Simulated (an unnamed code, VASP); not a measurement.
# SnO in two plane-wave programs, part 2 of 2

Aim: how closely do two programs agree when they are given the same cell, functional and k mesh? Of the first pair: The structure shown is the start of the unnamed-code relaxation below; VASP solves that cell, so the two are compared at the walk's first step.

VASP 6.6.1 and the unnamed code.

So far: The structure; the unnamed code: relaxation, PBE with D3(BJ); VASP: single point, PBE with D3(BJ), start cell, pair 1.

## 3. VASP: single point, PBE with D3(BJ), start cell, pair 1 (continued)

Level of this step: PBE with D3(BJ); plane waves and PAW (Sn_d, O) (VASP).

Numbers of over 12 decimals in the logs are rounded to 6 here.

Parts of OUTCAR (step 3):

```text
ion  position               nearest neighbor table
   1  0.500  0.000  0.566-   3 2.22   4 2.22   3 2.22   4 2.22   2 3.53   2 3.53   2 3.53   2 3.53

  LATTYP: Found a simple tetragonal cell.
 ALAT       =     3.7986000000
 C/A-ratio  =     4.5526170168

 Subroutine GETGRP returns: Found 16 space group operations
 (whereof  8 operations were pure point group operations)

The static configuration has the point symmetry D_2d.
 The point group associated with its full space group is D_4h.

 Found     10 irreducible k-points:

   k-points           NKPTS =     10   k-points in BZ     NKDIM =     10   number of bands    NBANDS=     26

   dimension x,y,z NGX =    28 NGY =   28 NGZ =  140
   dimension x,y,z NGXF=    56 NGYF=   56 NGZF=  280

   ENCUT  =  520.0 eV  38.22 Ry    6.18 a.u.   7.06  7.06 32.15*2*pi/ulx,y,z

   NELECT =      40.0000    total number of electrons

 k-points in reciprocal lattice and weights: Automatic mesh
   0.00000000  0.00000000  0.00000000       0.028
   0.16666667  0.00000000  0.00000000       0.111
   0.33333333  0.00000000  0.00000000       0.111
   0.50000000  0.00000000  0.00000000       0.056
   0.16666667  0.16666667  0.00000000       0.111
   0.33333333  0.16666667  0.00000000       0.222
   0.50000000  0.16666667  0.00000000       0.111
   0.33333333  0.33333333  0.00000000       0.111
   0.50000000  0.33333333  0.00000000       0.111
   0.50000000  0.50000000  0.00000000       0.028

 average (electrostatic) potential at core
       1-108.0072       2-108.0072       3 -76.9975       4 -76.9975

 E-fermi :  -0.6883

 k-point     1 :       0.0000    0.0000    0.0000
  band No.  band energies     occupation
    ...
     16      -5.8480      2.00000
     17      -4.4973      2.00000
     18      -4.1837      2.00000
     19      -4.1837      2.00000
     20      -2.2406      2.00000
     21       0.8116      0.00000
     22       0.8896      0.00000
     23       3.0605      0.00000
     24       3.2139      0.00000
     25       3.4855      0.00000
    ...

 k-point     2 :       0.1667    0.0000    0.0000
  band No.  band energies     occupation
    ...
     16      -6.3394      2.00000
     17      -4.7646      2.00000
     18      -4.4280      2.00000
     19      -4.0097      2.00000
     20      -2.2062      2.00000
     21       1.3767      0.00000
     22       1.5012      0.00000
     23       2.4680      0.00000
     24       3.4191      0.00000
     25       3.5060      0.00000
    ...

 k-point     3 :       0.3333    0.0000    0.0000
  band No.  band energies     occupation
    ...
     16      -6.5676      2.00000
     17      -5.3405      2.00000
     18      -5.0577      2.00000
     19      -3.4999      2.00000
     20      -2.2464      2.00000
     21       1.3779      0.00000
     22       1.6935      0.00000
     23       2.7401      0.00000
     24       3.0943      0.00000
     25       4.3159      0.00000
    ...

 Edisp (eV)   -0.55931

  Total       1.53517     1.53517     1.97338     0.00000     0.00000     0.00000
  in kB       9.85681     9.85681    12.67039     0.00000     0.00000     0.00000
  external pressure =       10.79 kB  Pullay stress =        0.00 kB

  energy-cutoff  :      520.00
  volume of cell :      249.54
      direct lattice vectors                 reciprocal lattice vectors
     3.798600000  0.000000000  0.000000000     0.263254883  0.000000000  0.000000000
     0.000000000  3.798600000  0.000000000     0.000000000  0.263254883  0.000000000
     0.000000000  0.000000000 17.293571000     0.000000000  0.000000000  0.057824957

 POSITION                                       TOTAL-FORCE (eV/Angst)
 -----------------------------------------------------------------------------------
      1.89930      0.00000      9.79357         0.000000      0.000000      0.892442
      0.00000      1.89930      7.50000        -0.000000      0.000000     -0.892442
      1.89930      1.89930      8.64679        -0.000000      0.000000      0.000000
      0.00000      0.00000      8.64679         0.000000      0.000000      0.000000
 -----------------------------------------------------------------------------------
    total drift:                                0.000000      0.000000     -0.001758

  FREE ENERGIE OF THE ION-ELECTRON SYSTEM (eV)
  ---------------------------------------------------
  free  energy   TOTEN  =       -23.0845058808 eV

  energy  without entropy=      -23.0845058808  energy(sigma->0) =      -23.08450588

 total charge
# of ion       s       p       d       tot
------------------------------------------
    1        1.279   0.788  10.068  12.135
    2        1.279   0.788  10.068  12.135
    3        1.577   3.451   0.000   5.028
    4        1.577   3.451   0.000   5.028
--------------------------------------------------
tot          5.711   8.478  20.137  34.326

[... 3 further parts left out ...]
```

## 4. Side by side

Known differences besides the potentials themselves: the cutoff is 420 eV in the unnamed code and 520 eV in VASP. Total energies have different zeros and are not compared.

Forces (eV/Å; atoms numbered as in POSCAR):

| atom | unnamed code x, y, z | VASP x, y, z |
| --- | --- | --- |
| Sn1 | 0.000, 0.000, 0.795 | 0.000, 0.000, 0.892 |
| Sn2 | 0.000, 0.000, -0.795 | 0.000, 0.000, -0.892 |
| O3 | 0.000, 0.000, 0.000 | 0.000, 0.000, 0.000 |
| O4 | 0.000, 0.000, 0.000 | 0.000, 0.000, 0.000 |

The forces differ by 40 meV/Å r.m.s., which is 10.9 % of the r.m.s. force of 0.364 eV/Å (both taken over all components). Where the cell holds vacuum, a pressure given here is an average over it and none of the material.

## 5. The unnamed code: relaxation, PBE with D3(BJ)

This run makes the geometry at which the two programs are then compared.

The structure compared here is the end of the unnamed-code relaxation.

This is the run of step 2 again, met here at its other cell.

## 6. VASP: single point, PBE with D3(BJ), cell relaxed in part, pair 2

The same cell, functional, mesh and smearing now go to VASP, with its own data sets.

INCAR

```
SYSTEM = SnO
PREC = Accurate
ENCUT = 600
EDIFF = 1E-06
NELM = 120
ISMEAR = -1
SIGMA = 0.02
LREAL = .FALSE.
ALGO = Normal
GGA = PE
IVDW = 12
NBANDS = 26
LORBIT = 11
LWAVE = .FALSE.
LCHARG = .FALSE.
ISIF = 2
LASPH = .TRUE.
GGA_COMPAT = .FALSE.
EFERMI = MIDGAP
```

POSCAR

```
SnO
1.0
    3.8188163080      0.0000000000      0.0000000000
    0.0000000000      3.8188163080      0.0000000000
    0.0000000000      0.0000000000     17.2935710400
Sn O
2 2
Direct
    0.5000000000      0.0000000000      0.5683865760
    0.0000000000      0.5000000000      0.4316134240
    0.5000000000      0.5000000000      0.5000000000
    0.0000000000      0.0000000000      0.5000000000
```

KPOINTS

```
Automatic mesh
0
Gamma
6 6 1
0 0 0
```

The projector-augmented-wave data sets are Sn_d and O (PBE family, release 64).

Run with:

```sh
$ mpirun -np 1 vasp_std
```

The program printed:

```text
[... set-up lines as in an earlier step ...]
 entering main loop
       N       E                     dE             d eps       ncg     rms          rms(c)
DAV:   1     0.396261363772E+03    0.39626E+03   -0.20255E+04   560   0.161E+03
DAV:   2     0.459932728555E+02   -0.35027E+03   -0.34105E+03   594   0.374E+02
DAV:   3    -0.230176672663E+02   -0.69011E+02   -0.68271E+02   674   0.177E+02
DAV:   4    -0.266359680281E+02   -0.36183E+01   -0.36070E+01   606   0.457E+01
[...]
DAV:  19    -0.225828461731E+02   -0.64848E-05   -0.44303E-07   442   0.357E-03    0.157E-03
DAV:  20    -0.225828530900E+02   -0.69169E-05   -0.45260E-07   416   0.643E-03    0.386E-04
DAV:  21    -0.225828533964E+02   -0.30637E-06   -0.56054E-08   442   0.169E-03
   1 F= -.23133167E+02 E0= -.23133167E+02  d E =0.000000E+00
```

OUTCAR, selected parts (step 6):

```text
 Edisp (eV)   -0.55031

  Total       0.08467     0.08467     0.09957     0.00000     0.00000    -0.00000
  in kB       0.53788     0.53788     0.63254     0.00000     0.00000    -0.00000
  external pressure =        0.57 kB  Pullay stress =        0.00 kB

 POSITION                                       TOTAL-FORCE (eV/Angst)
 -----------------------------------------------------------------------------------
      1.90941      0.00000      9.82943         0.000000      0.000000      0.082860
      0.00000      1.90941      7.46414        -0.000000      0.000000     -0.082860
      1.90941      1.90941      8.64679         0.000000      0.000000      0.000000
      0.00000      0.00000      8.64679        -0.000000      0.000000      0.000000
 -----------------------------------------------------------------------------------
    total drift:                                0.000000      0.000000     -0.000000

  FREE ENERGIE OF THE ION-ELECTRON SYSTEM (eV)
  ---------------------------------------------------
  free  energy   TOTEN  =       -23.1331674457 eV

  energy  without entropy=      -23.1331674457  energy(sigma->0) =      -23.13316745

[... 1 part as in an earlier step ...]

[... 2 further parts left out ...]
[key lines of the parts left out:]
E-fermi :  -0.6798
```

## 7. Side by side

What differs besides the data sets and the points named for the pairs above, as far as they apply: the cutoff is 420 eV in the unnamed code and 600 eV in VASP; the unnamed code's pressure holds a Pulay correction, VASP's none. Total energies have different zeros and are not compared.

Compared:

| quantity | unnamed code | VASP | difference |
| --- | --- | --- | --- |
| pressure (GPa) | 0.01 | 0.06 | -0.05 |
| gap on the k mesh (eV) | 3.113 | 3.098 | +0.015 |

Forces (eV/Å; atoms numbered as in POSCAR):

| atom | unnamed code x, y, z | VASP x, y, z |
| --- | --- | --- |
| Sn1 | 0.000, 0.000, -0.001 | 0.000, 0.000, 0.083 |
| Sn2 | 0.000, 0.000, 0.001 | 0.000, 0.000, -0.083 |
| O3 | 0.000, 0.000, 0.000 | 0.000, 0.000, 0.000 |
| O4 | 0.000, 0.000, 0.000 | 0.000, 0.000, 0.000 |

The forces differ by 34 meV/Å r.m.s., where the r.m.s. force is 0.000 eV/Å in the unnamed code and 0.034 eV/Å in VASP: the atoms lie near their places of rest in the unnamed code, so a percentage would say little (all taken over all components). A gap on the mesh is an upper bound, since the band edges may lie between its points. Where the cell holds vacuum, a pressure given here is an average over it and none of the material.

## 8. What came out

- r.m.s. force difference (single point, PBE with D3(BJ), start cell, pair 1): 11 % of the r.m.s. force
- r.m.s. force difference (single point, PBE with D3(BJ), cell relaxed in part, pair 2): 34 meV/Å

What this shows: The r.m.s. force difference is 11 % of the r.m.s. force (single point, PBE with D3(BJ), start cell, pair 1), beyond the 3 % picked in this series as the mark of a large difference. What causes the difference of the single point, PBE with D3(BJ), start cell, pair 1 pair stays open here. What causes the difference of the single point, PBE with D3(BJ), cell relaxed in part, pair 2 pair stays open here. Such differences can come from data sets, numerical settings and the points named under the comparisons, not from the functional's error against experiment.

[Lines on the potential files, build, host, timing and source positions are cut from VASP's logs without a mark.]

[Logs are printed without paths, hosts, clocks, repeated set-up lines and the standing remarks that a program may print on its own settings, such as how far it seeks lower states.]

[Hosts, paths, dates, database ids (printed as entryN), source tags and the programs' standing remarks are cut or masked in the printed files.]

[VASP runs that did not converge can be left out without a line of their own.]
